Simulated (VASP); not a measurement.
# GaSi30 (a cell with a defect) in VASP: further runs

GaSi30 (a cell with a defect) is run at these levels: r2SCAN; tasks: single point.

All numbers are computed with VASP 6.6.1; they aren't measurements. Logs are shortened: lines on timing, memory, paths and dates and some standing lists are left out, and cuts for length are marked.

## Step 1: The cell of the first run

The cell holds a defect, 31 atoms: a = 9.474 Å, b = 9.474 Å, c = 9.474 Å, α = 109.47°, β = 109.47°, γ = 109.47°.

## Step 2: Single point, r2SCAN, collinear spin

POSCAR reads:

```
GaSi30
1.0
   -5.4697269702      5.4697269702      5.4697269702
    5.4697269702     -5.4697269702      5.4697269702
    5.4697269702      5.4697269702     -5.4697269702
Si Ga
30 1
Direct
    0.0045196589      0.0054125145      0.2565745575
    0.0045423440      0.2562840836      0.0057791463
    0.0012298919      0.5007346218      0.7487724478
    0.0013938979      0.7484997761      0.5011788409
    0.2539482660      0.0040573191      0.0043740828
    0.2504957410      0.2507603703      0.7469529221
    0.2505286056      0.7466132980      0.2510591493
    0.5006581987     -0.0040221301      0.7523504719
    0.4987731577      0.2434932498      0.5053330304
    0.4986634974      0.5050009186      0.2436230360
    0.5006232169      0.7519628930     -0.0036170992
    0.7511693235      0.0003620266      0.5010354410
    0.7535031585      0.2555106013      0.2558857804
    0.7511575889      0.5006503233      0.0006251568
    0.7606657731      0.7641864574      0.7644802729
    0.0007402825     -0.0001443053      0.5013541278
   -0.0018868053      0.2506854150      0.2510374953
    0.0007796523      0.5009816323      0.0002454684
   -0.0016094671      0.7488643096      0.7493128940
    0.2482725332     -0.0018432295      0.2513141389
    0.2482233128      0.2508966997     -0.0014708150
    0.2495110485      0.5007553269      0.7493263425
    0.2496336815      0.7490472172      0.5010871210
    0.5021496772      0.0012840760      0.0017035177
    0.4985003862      0.2460723262      0.7523779355
    0.4985895997      0.7521210707      0.2465492174
    0.7511676168      0.0035430178      0.7523841197
    0.7485792901      0.2497535408      0.5009620660
    0.7486212355      0.5006029499      0.2502302423
    0.7510771616      0.7519520914      0.0038218319
    0.5076058997      0.4979074758      0.4985482225
```

INCAR.step1 reads:

```
PREC     = Accurate       # precision mode
ENCUT    = 440            # plane-wave cutoff, eV
ISMEAR   = -1             # smearing method
SIGMA    = 0.01           # smearing width, eV
LREAL    = Auto         
LASPH    = True           # aspherical terms in the spheres
NELM     = 200            # most SCF steps
ISPIN    = 2              # spin polarisation
MAGMOM   = 0.01 0.01 0.01 0.02 0.04 0.01 0.01 0 0.03 0.03 0 0.01 0.01 0.01 0.07 0.02 0 0.02 0.03 0.03 0.03 0 0 0.01 0.01 0.01 0.01 0.02 0.02 0.01 0.04 # initial moments
NUPDOWN  = 1.0            # fixed moment
NELECT   = 131.0        
NBANDS   = 92             # bands
GGA      = PE             # functional
ALGO     = Normal         # electronic algorithm
EDIFF    = 1E-5           # SCF threshold, eV
LWAVE    = True           # write WAVECAR
LCHARG   = False          # write CHGCAR
GGA_COMPAT= False
```

INCAR.step2 reads:

```
PREC     = Accurate       # precision mode
ENCUT    = 440            # plane-wave cutoff, eV
EDIFF    = 1E-6           # SCF threshold, eV
ISMEAR   = -1             # smearing method
SIGMA    = 0.01           # smearing width, eV
LREAL    = Auto         
LASPH    = True           # aspherical terms in the spheres
NELM     = 200            # most SCF steps
ALGO     = Normal         # electronic algorithm
ISIF     = 2              # what is computed and relaxed
LWAVE    = False          # write WAVECAR
LCHARG   = False          # write CHGCAR
ISPIN    = 2              # spin polarisation
MAGMOM   = 0.01 0.01 0.01 0.02 0.04 0.01 0.01 0 0.03 0.03 0 0.01 0.01 0.01 0.07 0.02 0 0.02 0.03 0.03 0.03 0 0 0.01 0.01 0.01 0.01 0.02 0.02 0.01 0.04 # initial moments
LORBIT   = 11             # projections on sites
NUPDOWN  = 1.0            # fixed moment
METAGGA  = R2SCAN         # meta-GGA
LMIXTAU  = True         
NELECT   = 131.0        
NBANDS   = 92             # bands
ISTART   = 1            
GGA_COMPAT= False
```

KPOINTS reads:

```
Automatic mesh
0
Gamma
  1 1 1
  0.25 0.25 0.25
```

Potentials or basis: VASP PAW PBE potentials, release 64 (Si, Ga_d).

Run with:

```console
$ cat potpaw_PBE.64/Si/POTCAR potpaw_PBE.64/Ga_d/POTCAR > POTCAR
$ cp INCAR.step1 INCAR
$ mpirun -np 1 vasp_std > vasp.out
$ cp INCAR.step2 INCAR
$ mpirun -np 1 vasp_std > vasp.out
```

OUTCAR:

```text
PREC = Accurate
   ENCUT = 440
   EDIFF = 1E-6
   ISMEAR = -1
   LREAL = Auto
   LASPH = True
   NELM = 200
   ISIF = 2
   ISPIN = 2
   LORBIT = 11
   NUPDOWN = 1.0
   METAGGA = R2SCAN
   NELECT = 131.0
   ISTART = 1

 ion  position               nearest neighbor table
   1  0.005  0.005  0.257-  16 2.35  20 2.35  17 2.36  30 2.40
   2  0.005  0.256  0.006-  18 2.35  21 2.35  17 2.36  27 2.40
   3  0.001  0.501  0.749-  22 2.35  19 2.36  28 2.37  18 2.38
   4  0.001  0.748  0.501-  23 2.35  19 2.36  29 2.37  16 2.38
   5  0.254  0.004  0.004-  24 2.37  21 2.38  20 2.38  19 2.42
   6  0.250  0.251  0.747-  25 2.35  16 2.36  22 2.36  21 2.39
[... 8 lines left out ...]
  15  0.761  0.764  0.764-  27 2.34  30 2.34  19 2.35  31 2.48
  16  0.001  1.000  0.501-   1 2.35   6 2.36  12 2.36   4 2.38
  17  0.998  0.251  0.251-  13 2.35   1 2.36   2 2.36
  18  0.001  0.501  0.000-   2 2.35   7 2.36  14 2.37   3 2.38
  19  0.998  0.749  0.749-  15 2.35   3 2.36   4 2.36   5 2.42
  20  0.248  0.998  0.251-   1 2.35   9 2.37   5 2.38   7 2.39
  21  0.248  0.251  0.999-   2 2.35  10 2.37   5 2.38   6 2.39
  22  0.250  0.501  0.749-   3 2.35   6 2.36  11 2.37
  23  0.250  0.749  0.501-   4 2.35   7 2.36   8 2.37
  24  0.502  0.001  0.002-  11 2.34   8 2.34   5 2.37  13 2.40
  25  0.499  0.246  0.752-   9 2.33   6 2.35   8 2.38  14 2.39
  26  0.499  0.752  0.247-  10 2.33   7 2.35  11 2.38  12 2.39
  27  0.751  0.004  0.752-  15 2.34   8 2.35  12 2.37   2 2.40
  28  0.749  0.250  0.501-  13 2.36   9 2.36  12 2.37   3 2.37
  29  0.749  0.501  0.250-  13 2.36  10 2.36  14 2.37   4 2.37
  30  0.751  0.752  0.004-  15 2.34  11 2.35  14 2.37   1 2.40
  31  0.508  0.498  0.499-   9 2.41  10 2.41  15 2.48

  LATTYP: Found a body centered cubic cell.
 ALAT       =    10.9394539404

  Lattice vectors:

 A1 = (  -5.4697269702,   5.4697269702,   5.4697269702)
 A2 = (   5.4697269702,  -5.4697269702,   5.4697269702)
 A3 = (   5.4697269702,   5.4697269702,  -5.4697269702)

Analysis of symmetry for initial positions (statically):
=====================================================================
 Subroutine PRICEL returns:
 Original cell was already a primitive cell.

 Routine SETGRP: Setting up the symmetry group for a
 body centered cubic supercell.

 Subroutine GETGRP returns: Found  1 space group operations
 (whereof  1 operations were pure point group operations)
 out of a pool of 48 trial point group operations.

The static configuration has the point symmetry C_1 .

Analysis of symmetry for dynamics (positions and initial velocities):
=====================================================================
 Subroutine PRICEL returns:
 Original cell was already a primitive cell.

 Routine SETGRP: Setting up the symmetry group for a
 body centered cubic supercell.

 Subroutine GETGRP returns: Found  1 space group operations
 (whereof  1 operations were pure point group operations)
 out of a pool of 48 trial point group operations.

The dynamic configuration has the point symmetry C_1 .

Analysis of structural, dynamic, and magnetic symmetry:
=====================================================================
 Subroutine PRICEL returns:
 Original cell was already a primitive cell.

 Routine SETGRP: Setting up the symmetry group for a
 body centered cubic supercell.

 Subroutine GETGRP returns: Found  1 space group operations
 (whereof  1 operations were pure point group operations)
 out of a pool of 48 trial point group operations.

The overall configuration has the point symmetry C_1 .

 Subroutine INISYM returns: Found  1 space group operations
 (whereof  1 operations are pure point group operations),
 and found     1 'primitive' translations

----------------------------------------------------------------------------------------

                                     Primitive cell

  volume of cell :     654.5713
[... 110 lines left out ...]
   ions per type =              30   1
   NGX,Y,Z   is equivalent  to a cutoff of  12.28, 12.28, 12.28 a.u.
   NGXF,Y,Z  is equivalent  to a cutoff of  24.57, 24.57, 24.57 a.u.
 SYSTEM =  unknown system
   PREC   = accura    normal or accurate (medium, high low for compatibility)
   ISTART =      1    job   : 0-new  1-cont  2-samecut
   ICHARG =      0    charge: 1-file 2-atom 10-const
   ISPIN  =      2    spin polarized calculation?
   LNONCOLLINEAR =      F non collinear calculations
   LSORBIT =      F    spin-orbit coupling
   LASPH  =      T    aspherical Exc in radial PAW
   ENCUT  =  440.0 eV  32.34 Ry    5.69 a.u.  16.20 16.20 16.20*2*pi/ulx,y,z
   NELM   =    200;   NELMIN=  2; NELMDL=  0     # of ELM steps
   EDIFF  = 0.1E-05   stopping-criterion for ELM
   LREAL  =      T    real-space projection
   EDIFFG = 0.1E-04   stopping-criterion for IOM
   NSW    =      0    number of steps for IOM
[... 5 lines left out ...]
   TEBEG  =    0.0;   TEEND  =   0.0 temperature during run
   PSTRESS=    0.0 pullay stress
   NELECT =     131.0000    total number of electrons
   NUPDOWN=       1.0000    fix difference up-down
   EMIN   =  10.00;   EMAX   =-10.00  energy-range for DOS
   EFERMI =   0.00;   METHOD = LEGACY
   ISMEAR =    -1;   SIGMA  =   0.01  broadening in eV -4-tet -1-fermi 0-gaus
   EFERMI_NEDOS =   21; number of points for ismear=-14 and -15
   IALGO  =     38    algorithm
   IMIX   =      4    mixing-type and parameters
     AMIX     =   0.40;   BMIX     =  1.00
     AMIX_MAG =   1.60;   BMIX_MAG =  1.00
  volume/ion in A,a.u.               =      21.12       142.49
  Fermi-wavevector in a.u.,A,eV,Ry     =   0.957590  1.809583 12.476252  0.916979
  Thomas-Fermi vector in A             =   2.086622
   LORBIT       =     11    0 simple, 1 ext, 2 COOP (PROOUT), +10 PAW based schemes
   METAGGA = R2SCAN    functional components
   LHFCALC =     F    Hartree Fock is set to
   AEXX    =    0.0000 exact exchange contribution
   IVDW    =     0    specifies the selected vdW correction
   LEPSILON=     F    determine dielectric tensor
   LRPA    =     F    only Hartree local field effects (RPA)
 spin polarized calculation
  energy-cutoff  :      440.00
  volume of cell :      654.57
 maximum number of plane-waves:     13700
 NGX is ok and might be reduce to    64
   NGX = 33   NGY = 33   NGZ = 33

 number of electron     130.9999999 magnetization       1.0000000

 Free energy of the ion-electron system (eV)
  ---------------------------------------------------
  ext. energy  EPLUGINS =         0.00000000
  ---------------------------------------------------
  free energy    TOTEN  =      -279.62367173 eV

  energy without entropy =     -279.62365603  energy(sigma->0) =     -279.62366388

 E-fermi :   4.6896     XC(G=0):  -9.6142

 val. band max:        4.5945934827   @ k =   0.2500   0.2500   0.2500
 cond. band min:       4.7846139901   @ k =   0.2500   0.2500   0.2500
 fundamental gap:      0.1900205075
 Fermi energy:         4.8205135124

 spin component 1

 k-point     1 :       0.2500    0.2500    0.2500
  band No.  band energies     occupation
      1     -10.0965      1.00000
      2     -10.0805      1.00000
      3     -10.0469      1.00000
      4      -9.9709      1.00000
      5      -9.9657      1.00000
      6      -6.3632      1.00000
[... 69 lines left out ...]
     76       7.2295      0.00000
     77       7.2683      0.00000
 Fermi energy:         4.6896037350

 spin component 2

 k-point     1 :       0.2500    0.2500    0.2500
  band No.  band energies     occupation
      1     -10.0797      1.00000
      2     -10.0586      1.00000
      3     -10.0404      1.00000
      4      -9.9501      1.00000
      5      -9.9499      1.00000
      6      -6.3232      1.00000
[... 69 lines left out ...]
     76       7.2579      0.00000
     77       7.2985      0.00000
 [bands above 77 left out]

------------------------ aborting loop because EDIFF is reached ----------------------------------------

  FORCE on cell =-STRESS in cart. coord.  units (eV):
  Direction    XX          YY          ZZ          XY          YZ          ZX
  --------------------------------------------------------------------------------------
  -------------------------------------------------------------------------------------
  Total      -27.7809779    -24.0757680    -23.8736035     -2.3149609     -1.1175206     -2.1287983
  in kB      -67.9987884    -58.9296411    -58.4348082     -5.6662706     -2.7353265     -5.2106051
  external PRESSURE =     -61.7877459 kB  Pullay stress =       0.0000000 kB

 VOLUME and BASIS-vectors are now :
 -----------------------------------------------------------------------------
  energy-cutoff  :      440.00
  volume of cell :      654.57
      direct lattice vectors                 reciprocal lattice vectors
    -5.469726970  5.469726970  5.469726970     0.000000000  0.091412241  0.091412241
     5.469726970 -5.469726970  5.469726970     0.091412241  0.000000000  0.091412241
     5.469726970  5.469726970 -5.469726970     0.091412241  0.091412241  0.000000000

 POSITION                                       TOTAL-FORCE (eV/Angst)
 -----------------------------------------------------------------------------------
      1.40828      1.39851     -1.34907        -0.003419      0.030010      0.006221
      1.40857     -1.34535      1.39504        -0.003704      0.002116      0.025249
      6.82774      1.36343     -1.34997        -0.011180     -0.018413      0.005074
      6.82778     -1.34515      1.36040        -0.009131      0.001068     -0.018942
     -1.34291      1.39076      1.38730        -0.008432      0.003213     -0.001028
      4.08708      4.08418     -1.34389        -0.025701     -0.005484      0.004684
[... 23 lines left out ...]
      0.02569      0.01612      8.20026         0.002093     -0.023591     -0.003800
      2.67387      2.77997      2.77296        -0.132019      0.071474      0.095811
 -----------------------------------------------------------------------------------
    total drift:                                0.000945     -0.004133     -0.006361

  FREE ENERGIE OF THE ION-ELECTRON SYSTEM (eV)
  ---------------------------------------------------
  free  energy   TOTEN  =      -279.6236717328 eV

  energy  without entropy=     -279.6236560296  energy(sigma->0) =     -279.62366388

 total charge

# of ion       s       p       d       tot
------------------------------------------
    1        0.739   0.939   0.000   1.678
    2        0.739   0.940   0.000   1.679
    3        0.737   0.940   0.000   1.677
    4        0.737   0.940   0.000   1.677
    5        0.740   0.919   0.000   1.660
    6        0.739   0.939   0.000   1.678
[... 23 lines left out ...]
   30        0.739   0.939   0.000   1.678
   31        0.926   0.701   9.949  11.576
--------------------------------------------------
tot         23.207  28.550   9.949  61.706

 magnetization (x)

# of ion       s       p       d       tot
------------------------------------------
    1        0.001   0.011   0.000   0.012
    2        0.001   0.010   0.000   0.011
    3        0.000   0.012   0.000   0.012
    4        0.000   0.012   0.000   0.012
    5        0.002   0.028   0.000   0.030
    6        0.000   0.010   0.000   0.010
[... 23 lines left out ...]
   30       -0.000   0.007   0.000   0.007
   31       -0.002   0.061   0.005   0.064
--------------------------------------------------
tot          0.012   0.450   0.005   0.467
```

Wall time 20 min (1 thread of Oxide Virtual Turin-like, shared host); peak memory 1.1 GiB.

Results:

```yaml
Free_energy: -279.6237 eV
Largest_force: 0.178 eV/Å
Net_moment: 1.00 μB per cell
Site_moments: Si +0.01, +0.03, +0.00, +0.06, +0.02, -0.00 (each value once); Ga +0.06 μB
Valence_electrons_inside_the_program's_atomic_spheres: Si 1.68, 1.66, 1.69, 1.67, 1.61 (each value once); Ga 11.58
```

Forces on the atoms (eV/Å):
```
Si  -0.003  0.030  0.006
Si  -0.004  0.002  0.025
Si  -0.011 -0.018  0.005
Si  -0.009  0.001 -0.019
Si  -0.008  0.003 -0.001
Si  -0.026 -0.005  0.005
Si  -0.024  0.000 -0.004
Si  -0.002  0.025 -0.003
Si   0.025 -0.038  0.017
Si   0.037  0.039 -0.039
Si  -0.004 -0.009  0.025
Si   0.001  0.002  0.001
Si   0.010 -0.002  0.000
Si   0.003  0.002  0.002
Si  -0.011 -0.020 -0.008
Si  -0.001  0.006  0.014
Si  -0.057 -0.077 -0.076
Si  -0.001  0.019  0.002
Si  -0.003 -0.004  0.000
Si   0.029  0.002  0.000
Si   0.028  0.002  0.000
Si   0.080  0.067 -0.077
Si   0.082 -0.078  0.061
Si  -0.016  0.007  0.010
Si  -0.005 -0.025  0.003
Si  -0.008  0.006 -0.026
Si   0.003  0.003 -0.025
Si   0.012 -0.002  0.017
Si   0.014  0.013 -0.006
Si   0.002 -0.024 -0.004
Ga  -0.132  0.071  0.096
```

Caveat: the k points lie up to 0.81 Å⁻¹ apart, too coarse for converged energies, forces and pressures; the cell carries a net charge on a neutralising background, which shifts energy and pressure; the cell is charged against a uniform background, so pressure and absolute levels hang on convention; the PAW data sets were made with another functional, which shifts forces and pressure a little; the total moment is fixed, so each spin has its own Fermi level and the state may be an excited one.

(Continued in part 2 of 2.)
